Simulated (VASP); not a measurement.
# Lattice of Sb2Pd across functionals and dispersion corrections, part 2 of 3

How close do the usual functionals, with and without dispersion, come to the cell of Sb2Pd? The start is a cell from a database of measured crystal structures.

VASP 6.6.1, plane waves and PAW; the level of theory is named at each step.

Still holding for the runs below: The k-mesh is coarse for a metal.

So far. Step 2 (Relaxation with LDA): It ends with a largest force of 0.008 eV/Å and a pressure of 0.02 GPa. The volume lies -1.5 % from that of the database's start, which holds the thermal and zero-point expansion of its experiment. The conventional cell has a = 6.426 Å.

### 3. Relaxation with PBEsol

This step: PBEsol; plane waves and PAW (Sb, Pd) (VASP 6.6.1).

PBEsol restores the gradient expansion of exchange and is tuned for the cells of solids.

INCAR

```
SYSTEM = Sb2Pd
PREC = Accurate
ENCUT = 520
EDIFF = 1E-06
NELM = 100
ISMEAR = -1
SIGMA = 0.05
LREAL = .FALSE.
ALGO = Normal
GGA = PS
NBANDS = 52
LASPH = .TRUE.
LORBIT = 11
LWAVE = .FALSE.
LCHARG = .FALSE.
KPAR = 8
IBRION = 2
NSW = 60
ISIF = 3
EDIFFG = -0.01
```

POSCAR

```
Sb2Pd
1.0
    6.4584000000      0.0000000000      0.0000000000
    0.0000000000      6.4584000000      0.0000000000
    0.0000000000      0.0000000000      6.4584000000
Sb Pd
8 4
Direct
    0.3710000000      0.3710000000      0.3710000000
    0.1290000000      0.6290000000      0.8710000000
    0.8710000000      0.1290000000      0.6290000000
    0.6290000000      0.8710000000      0.1290000000
    0.6290000000      0.6290000000      0.6290000000
    0.8710000000      0.3710000000      0.1290000000
    0.1290000000      0.8710000000      0.3710000000
    0.3710000000      0.1290000000      0.8710000000
    0.0000000000      0.0000000000      0.0000000000
    0.5000000000      0.0000000000      0.5000000000
    0.5000000000      0.5000000000      0.0000000000
    0.0000000000      0.5000000000      0.5000000000
```

KPOINTS

```
Automatic mesh
0
Gamma
4 4 4
0 0 0
```

Potentials, in the order of the species: Sb and Pd (PBE family, release 64).

On the command line:

```
mpirun -np 8 vasp_std
```

The log of the run:

```text
[banner, memory and clock lines left out]
running    8 mpi-ranks, on    1 nodes
 distrk:  each k-point on    1 cores,    8 groups
 distr:  one band on    1 cores,    1 groups

 POSCAR found type information on POSCAR SbPd
 POSCAR found :  2 types and      12 ions
 [... a notice as in an earlier step ...]

 [... a notice as in an earlier step ...]

 LDA part: xc-table for (Slater+PW92), standard interpolation
 POSCAR, INCAR and KPOINTS ok, starting setup
 FFT: planning ... GRIDC
 FFT: planning ... GRID_SOFT
 FFT: planning ... GRID
 WAVECAR not read
 entering main loop
       N       E                     dE             d eps       ncg     rms          rms(c)
DAV:   1     0.482793633188E+03    0.48279E+03   -0.31021E+04  1144   0.131E+03
DAV:   2    -0.352319370665E+02   -0.51803E+03   -0.49316E+03  1292   0.255E+02
DAV:   3    -0.659970971188E+02   -0.30765E+02   -0.29677E+02  1328   0.646E+01
DAV:   4    -0.666643116147E+02   -0.66721E+00   -0.66080E+00  1292   0.995E+00
DAV:   5    -0.666754682166E+02   -0.11157E-01   -0.11149E-01  1284   0.145E+00    0.150E+01
DAV:   6    -0.657700514257E+02    0.90542E+00   -0.84038E+00  1184   0.195E+01    0.690E+00
DAV:   7    -0.651540737438E+02    0.61598E+00   -0.23181E+00  1184   0.113E+01    0.513E+00
DAV:   8    -0.650440919443E+02    0.10998E+00   -0.42982E-01  1208   0.236E+00    0.940E-01
DAV:   9    -0.650233661794E+02    0.20726E-01   -0.60477E-02  1208   0.162E+00    0.280E-01
DAV:  10    -0.650236336632E+02   -0.26748E-03   -0.67283E-03  1164   0.342E-01    0.108E-01
DAV:  11    -0.650236468392E+02   -0.13176E-04   -0.43651E-04  1300   0.137E-01    0.669E-02
DAV:  12    -0.650236273432E+02    0.19496E-04   -0.10304E-04  1188   0.715E-02    0.372E-02
DAV:  13    -0.650236253709E+02    0.19723E-05   -0.68121E-06  1172   0.111E-02    0.642E-03
DAV:  14    -0.650236254667E+02   -0.95804E-07   -0.39790E-07   572   0.276E-03
   1 F= -.65023625E+02 E0= -.65013315E+02  d E =-.650236E+02
 curvature:   0.00 expect dE= 0.000E+00 dE for cont linesearch  0.000E+00
 trial: gam= 0.00000 g(F)=  0.111E-01 g(S)=  0.103E-02 ort = 0.000E+00 (trialstep = 0.100E+01)
 search vector abs. value=  0.122E-01
 bond charge predicted
       N       E                     dE             d eps       ncg     rms          rms(c)
DAV:   1    -0.650408344806E+02   -0.17209E-01   -0.29133E-01  1144   0.263E+00    0.689E-01
DAV:   2    -0.650356684430E+02    0.51660E-02   -0.70247E-02  1208   0.184E+00    0.442E-01
DAV:   3    -0.650322620388E+02    0.34064E-02   -0.10138E-02  1180   0.762E-01    0.138E-01
DAV:   4    -0.650320417452E+02    0.22029E-03   -0.14026E-03  1200   0.116E-01    0.571E-02
DAV:   5    -0.650319876103E+02    0.54135E-04   -0.24533E-04  1252   0.933E-02    0.329E-02
DAV:   6    -0.650319889701E+02   -0.13598E-05   -0.36602E-05  1212   0.414E-02    0.115E-02
DAV:   7    -0.650319862233E+02    0.27468E-05   -0.46686E-06  1072   0.168E-02    0.360E-03
DAV:   8    -0.650319866385E+02   -0.41520E-06   -0.13780E-06   572   0.457E-03
   2 F= -.65031987E+02 E0= -.65021273E+02  d E =-.836117E-02
[...]
3 F= -.65033360E+02 E0= -.65022354E+02  d E =-.973440E-02
[...]
4 F= -.65033125E+02 E0= -.65021559E+02  d E =0.235268E-03
 trial-energy change:    0.000235  1 .order    0.000339   -0.005428    0.006105
 step:   0.5459(harm=  0.5308)  dis= 0.00154  next Energy=   -65.034685 (dE=-0.133E-02)
 bond charge predicted
       N       E                     dE             d eps       ncg     rms          rms(c)
DAV:   1    -0.650445475741E+02   -0.11423E-01   -0.14481E-01  1152   0.221E+00    0.713E-01
DAV:   2    -0.650383999476E+02    0.61476E-02   -0.65604E-02  1200   0.184E+00    0.419E-01
DAV:   3    -0.650349090350E+02    0.34909E-02   -0.94770E-03  1188   0.738E-01    0.102E-01
DAV:   4    -0.650347234760E+02    0.18556E-03   -0.15217E-03  1200   0.123E-01    0.438E-02
DAV:   5    -0.650346770557E+02    0.46420E-04   -0.19062E-04  1192   0.901E-02    0.285E-02
DAV:   6    -0.650346804174E+02   -0.33616E-05   -0.24321E-05  1212   0.320E-02    0.124E-02
DAV:   7    -0.650346769114E+02    0.35059E-05   -0.85682E-06  1176   0.215E-02    0.152E-03
DAV:   8    -0.650346773814E+02   -0.46999E-06   -0.16109E-06   572   0.473E-03
   5 F= -.65034677E+02 E0= -.65023403E+02  d E =-.131752E-02
 curvature:  -0.38 expect dE=-0.103E-04 dE for cont linesearch -0.286E-09
 trial: gam=-0.03679 g(F)=  0.114E-04 g(S)=  0.158E-04 ort = 0.228E-05 (trialstep = 0.101E+01)
 search vector abs. value=  0.363E-04
 reached required accuracy - stopping structural energy minimisation
```

It took 74 s on 8 MPI ranks of AMD EPYC 9R45, shared host; peak memory 3.4 GiB.

OUTCAR, selected parts (step 3):

```text
 Found     11 irreducible k-points:

   NELECT =      80.0000    total number of electrons

 E-fermi :   8.6823

 k-point     1 :       0.0000    0.0000    0.0000
  band No.  band energies     occupation
    ...
     39       8.2035      1.99986
     40       8.2035      1.99986
     41       8.4875      1.96014
     42       8.4875      1.96014
     43       8.4875      1.96014
     44       9.6067      0.00000
     45      11.3835      0.00000
     46      11.3835      0.00000
     47      11.3835      0.00000
     48      12.9486      0.00000
    ...

 k-point     2 :       0.2500    0.0000    0.0000
  band No.  band energies     occupation
    ...
     37       7.3906      2.00000
     38       7.9040      2.00000
     39       7.9513      2.00000
     40       8.5811      1.76649
     41       8.6761      1.06185
     42       8.7497      0.41251
     43       9.0746      0.00078
     44       9.7323      0.00000
     45      11.2443      0.00000
     46      11.6454      0.00000
    ...

  Total       -0.0361507     -0.0361507     -0.0361507     -0.0000000     -0.0000000      0.0000000
  in kB       -0.2144681     -0.2144681     -0.2144681     -0.0000000     -0.0000000      0.0000000
  external PRESSURE =      -0.2144681 kB  Pullay stress =       0.0000000 kB

  energy-cutoff  :      520.00
  volume of cell :      270.06
      direct lattice vectors                 reciprocal lattice vectors
     6.463807295  0.000000000 -0.000000000     0.154707582  0.000000000  0.000000000
    -0.000000000  6.463807295  0.000000000    -0.000000000  0.154707582  0.000000000
    -0.000000000 -0.000000000  6.463807295     0.000000000 -0.000000000  0.154707582

 POSITION                                       TOTAL-FORCE (eV/Angst)
 -----------------------------------------------------------------------------------
      2.40737      2.40737      2.40737        -0.003132     -0.003132     -0.003132
      0.82454      4.05644      5.63927         0.003132      0.003132     -0.003132
      5.63927      0.82454      4.05644        -0.003132      0.003132      0.003132
      4.05644      5.63927      0.82454         0.003132     -0.003132      0.003132
      4.05644      4.05644      4.05644         0.003132      0.003132      0.003132
      5.63927      2.40737      0.82454        -0.003132     -0.003132      0.003132
      0.82454      5.63927      2.40737         0.003132     -0.003132     -0.003132
      2.40737      0.82454      5.63927        -0.003132      0.003132     -0.003132
      0.00000      0.00000     -0.00000        -0.000000     -0.000000      0.000000
      3.23190      6.46381      3.23190        -0.000000     -0.000000      0.000000
      3.23190      3.23190     -0.00000        -0.000000     -0.000000      0.000000
     -0.00000      3.23190      3.23190        -0.000000     -0.000000      0.000000
 -----------------------------------------------------------------------------------
    total drift:                                0.000000     -0.000000     -0.000000

  FREE ENERGIE OF THE ION-ELECTRON SYSTEM (eV)
  ---------------------------------------------------
  free  energy   TOTEN  =       -65.0346773814 eV

  energy  without entropy=      -65.0121283127  energy(sigma->0) =      -65.02340285

 total charge
# of ion       s       p       d       tot
------------------------------------------
    1        1.174   1.178   0.052   2.404
    2        1.174   1.178   0.052   2.404
    3        1.174   1.178   0.052   2.404
    4        1.174   1.178   0.052   2.404
    5        1.174   1.178   0.052   2.404
    6        1.174   1.178   0.052   2.404
    7        1.174   1.178   0.052   2.404
    8        1.174   1.178   0.052   2.404
    9        0.509   0.617   8.520   9.646
   10        0.509   0.617   8.520   9.646
   11        0.509   0.617   8.520   9.646
   12        0.509   0.617   8.520   9.646
--------------------------------------------------
tot         11.424  11.892  34.497  57.813

[... 9 parts as in an earlier step ...]

[... 5 further parts left out ...]
```

CONTCAR:

```
Sb2Pd
   1.00000000000000
     6.4638072950127370    0.0000000000000000   -0.0000000000000000
    -0.0000000000000000    6.4638072950127370    0.0000000000000000
    -0.0000000000000000   -0.0000000000000000    6.4638072950127370
  Sb              Pd
     8     4
Direct
     0.3724381019040721    0.3724381019040721    0.3724381019040721
     0.1275618980959279    0.6275618980959279    0.8724381019040721
     0.8724381019040721    0.1275618980959279    0.6275618980959279
     0.6275618980959279    0.8724381019040721    0.1275618980959279
     0.6275618980959279    0.6275618980959279    0.6275618980959279
     0.8724381019040721    0.3724381019040721    0.1275618980959279
     0.1275618980959279    0.8724381019040721    0.3724381019040721
     0.3724381019040721    0.1275618980959279    0.8724381019040721
     0.0000000000000000    0.0000000000000000    0.0000000000000000
     0.5000000000000000    1.0000000000000000    0.5000000000000000
     0.5000000000000000    0.5000000000000000    0.0000000000000000
     0.0000000000000000    0.5000000000000000    0.5000000000000000
```

The PAW data sets were made with PBE, which is usual practice but a small mismatch for other functionals.

Step by step:

```csv
step,energy less that of the first step (eV),largest force (eV/Å),pressure (GPa),volume (Å³)
1,0.0000,0.1699,0.17,269.39
2,-0.0084,0.0852,-0.16,270.33
3,-0.0097,0.0291,-0.37,270.94
4,-0.0095,0.0438,0.37,269.13
5,-0.0111,0.0054,-0.02,270.06
```

```csv
"conventional cell, symmetrised",before,after,change
a (Å),6.458,6.464,+0.1 %
b (Å),6.458,6.464,+0.1 %
c (Å),6.458,6.464,+0.1 %
volume (Å³/atom),22.45,22.51,+0.3 %
```

The atoms that moved most (Å, as changes of fractional coordinates times the final cell):

```csv
atom,dx,dy,dz,length
Sb1,0.009,0.009,0.009,0.016
Sb2,-0.009,-0.009,0.009,0.016
Sb3,0.009,-0.009,-0.009,0.016
Sb4,-0.009,0.009,-0.009,0.016
Sb5,-0.009,-0.009,-0.009,0.016
Sb6,0.009,0.009,-0.009,0.016
Sb7,-0.009,0.009,0.009,0.016
Sb8,0.009,-0.009,0.009,0.016
```

The relaxed structure:

```
Sb Pd
1.0
     6.46381    0.00000    0.00000
     0.00000    6.46381    0.00000
     0.00000    0.00000    6.46381
Sb Pd
8 4
Direct
  0.37244 0.37244 0.37244
  0.12756 0.62756 0.87244
  0.87244 0.12756 0.62756
  0.62756 0.87244 0.12756
  0.62756 0.62756 0.62756
  0.87244 0.37244 0.12756
  0.12756 0.87244 0.37244
  0.37244 0.12756 0.87244
  0.00000 0.00000 0.00000
  0.50000 0.00000 0.50000
  0.50000 0.50000 0.00000
  0.00000 0.50000 0.50000
```

This step gave:

* free energy (TOTEN): -65.0347 eV
* energy at zero smearing: -65.0234 eV
* Fermi energy: 8.682 eV
* pressure: -0.02145 GPa
* SCF cycles over all ionic steps: 46

It ends at 22.51 Å³/atom, +0.3 % from the start, with -0.02 GPa left. The conventional cell has a = 6.464 Å.

### 4. Relaxation with r2SCAN

This step: r2SCAN; plane waves and PAW (Sb, Pd) (VASP 6.6.1).

r2SCAN adds the kinetic-energy density, costs more than a GGA and is run with LASPH.

INCAR: that of step 3 with these lines changed.

```diff
@@ -9,5 +9,5 @@
 ALGO = Normal
-GGA = PS
+METAGGA = R2SCAN
+LASPH = .TRUE.
 NBANDS = 52
-LASPH = .TRUE.
 LORBIT = 11
```

POSCAR is that of step 3.

KPOINTS is that of step 3.

On the command line:

```
mpirun -np 8 vasp_std
```

The log of the run:

```text
[banner, memory and clock lines left out]
running    8 mpi-ranks, on    1 nodes
[...]
[... a notice as in an earlier step ...]

 [... a notice as in an earlier step ...]

 LDA part: xc-table for (None), standard interpolation
 POSCAR, INCAR and KPOINTS ok, starting setup
[...]
entering main loop
       N       E                     dE             d eps       ncg     rms          rms(c)
DAV:   1     0.254162613165E+03    0.25416E+03   -0.32281E+04  1144   0.137E+03
DAV:   2    -0.286168244928E+03   -0.54033E+03   -0.51462E+03  1292   0.265E+02
DAV:   3    -0.318039851347E+03   -0.31872E+02   -0.30757E+02  1320   0.672E+01
DAV:   4    -0.318735375088E+03   -0.69552E+00   -0.68899E+00  1280   0.104E+01
[...]
DAV:  12    -0.301664257826E+03    0.14637E-03   -0.60659E-04  1196   0.177E-01    0.296E-02
DAV:  13    -0.301664257970E+03   -0.14411E-06   -0.40900E-05  1180   0.259E-02    0.439E-03
DAV:  14    -0.301664257016E+03    0.95397E-06   -0.13874E-06   656   0.616E-03
   1 F= -.30166426E+03 E0= -.30165242E+03  d E =-.301664E+03
[... from here on, the cycles between the ionic steps are left out ...]
   2 F= -.30169191E+03 E0= -.30168062E+03  d E =-.276570E-01
   3 F= -.30175507E+03 E0= -.30174357E+03  d E =-.908095E-01
   4 F= -.30177627E+03 E0= -.30176378E+03  d E =-.212084E-01
   5 F= -.30178131E+03 E0= -.30176808E+03  d E =-.262454E-01
[...]
reached required accuracy - stopping structural energy minimisation
```

Wall time 4.5 min (8 MPI ranks); peak memory 3.6 GiB; 34 min of CPU time.

OUTCAR, selected parts (step 4):

```text
  Total        0.0343642      0.0343642      0.0343642      0.0000000     -0.0000000      0.0000000
  in kB        0.1983818      0.1983818      0.1983818      0.0000000     -0.0000000      0.0000000
  external PRESSURE =       0.1983818 kB  Pullay stress =       0.0000000 kB

 POSITION                                       TOTAL-FORCE (eV/Angst)
 -----------------------------------------------------------------------------------
      2.43846      2.43846      2.43846         0.001278      0.001278      0.001278
      0.82298      4.08441      5.69989        -0.001278     -0.001278      0.001278
      5.69989      0.82298      4.08441         0.001278     -0.001278     -0.001278
      4.08441      5.69989      0.82298        -0.001278      0.001278     -0.001278
      4.08441      4.08441      4.08441        -0.001278     -0.001278     -0.001278
      5.69989      2.43846      0.82298         0.001278      0.001278     -0.001278
      0.82298      5.69989      2.43846        -0.001278      0.001278      0.001278
      2.43846      0.82298      5.69989         0.001278     -0.001278      0.001278
      0.00000      0.00000      0.00000        -0.000000      0.000000     -0.000000
      3.26143     -0.00000      3.26143        -0.000000      0.000000     -0.000000
      3.26143      3.26143      0.00000        -0.000000     -0.000000     -0.000000
      0.00000      3.26143      3.26143        -0.000000      0.000000     -0.000000
 -----------------------------------------------------------------------------------
    total drift:                                0.000000      0.000000     -0.000000

  FREE ENERGIE OF THE ION-ELECTRON SYSTEM (eV)
  ---------------------------------------------------
  free  energy   TOTEN  =      -301.7813118799 eV

  energy  without entropy=     -301.7548429076  energy(sigma->0) =     -301.76807739

[... 2 parts as in an earlier step ...]

[... 2 further parts left out ...]
[key lines of the parts left out:]
E-fermi :   8.3867
```

The steps of the relaxation:

```csv
step,energy less that of the first step (eV),largest force (eV/Å),pressure (GPa),volume (Å³)
1,0.0000,0.3412,2.97,269.39
2,-0.0277,0.2148,-2.79,285.94
3,-0.0908,0.2680,-0.34,278.20
4,-0.1120,0.1216,-0.14,277.82
5,-0.1171,0.0022,0.02,277.53
```

```csv
"conventional cell, symmetrised",before,after,change
a (Å),6.458,6.523,+1.0 %
b (Å),6.458,6.523,+1.0 %
c (Å),6.458,6.523,+1.0 %
volume (Å³/atom),22.45,23.13,+3.0 %
```

The atoms that moved most (Å, as changes of fractional coordinates times the final cell):

```csv
atom,dx,dy,dz,length
Sb5,-0.018,-0.018,-0.018,0.032
Sb2,-0.018,-0.018,0.018,0.032
Sb4,-0.018,0.018,-0.018,0.032
Sb3,0.018,-0.018,-0.018,0.032
Sb7,-0.018,0.018,0.018,0.032
Sb6,0.018,0.018,-0.018,0.032
Sb8,0.018,-0.018,0.018,0.032
Sb1,0.018,0.018,0.018,0.032
```

Final coordinates:

```cif
data_structure
_symmetry_space_group_name_H-M 'P 1'
_symmetry_Int_Tables_number 1
_cell_length_a 6.5229
_cell_length_b 6.5229
_cell_length_c 6.5229
_cell_angle_alpha 90.000
_cell_angle_beta 90.000
_cell_angle_gamma 90.000
_cell_volume 277.53
loop_
_atom_site_label
_atom_site_type_symbol
_atom_site_fract_x
_atom_site_fract_y
_atom_site_fract_z
_atom_site_occupancy
Sb1 Sb 0.37383 0.37383 0.37383 1
Sb2 Sb 0.12617 0.62617 0.87383 1
Sb3 Sb 0.87383 0.12617 0.62617 1
Sb4 Sb 0.62617 0.87383 0.12617 1
Sb5 Sb 0.62617 0.62617 0.62617 1
Sb6 Sb 0.87383 0.37383 0.12617 1
Sb7 Sb 0.12617 0.87383 0.37383 1
Sb8 Sb 0.37383 0.12617 0.87383 1
Pd9 Pd 0.00000 0.00000 0.00000 1
Pd10 Pd 0.50000 0.00000 0.50000 1
Pd11 Pd 0.50000 0.50000 0.00000 1
Pd12 Pd 0.00000 0.50000 0.50000 1
```

It ends at 23.13 Å³/atom, +3.0 % from the start, with 0.02 GPa left. The conventional cell has a = 6.523 Å.

[end of part 2 of 3]

[Lines on the potential files, build, host, timing and source positions are cut from VASP's logs without a mark.]

[Logs are printed without paths, hosts, clocks, repeated set-up lines and the standing remarks that a program may print on its own settings, such as how far it seeks lower states.]

[Hosts, paths, dates, database ids (printed as entryN), source tags and the programs' standing remarks are cut or masked in the printed files.]

[A measured line is paired with the nearest computed mode of its activity, which favours agreement.]

[In band tables of VASP the shares of atoms and orbitals are scaled to a sum of 1 inside the atoms' spheres.]
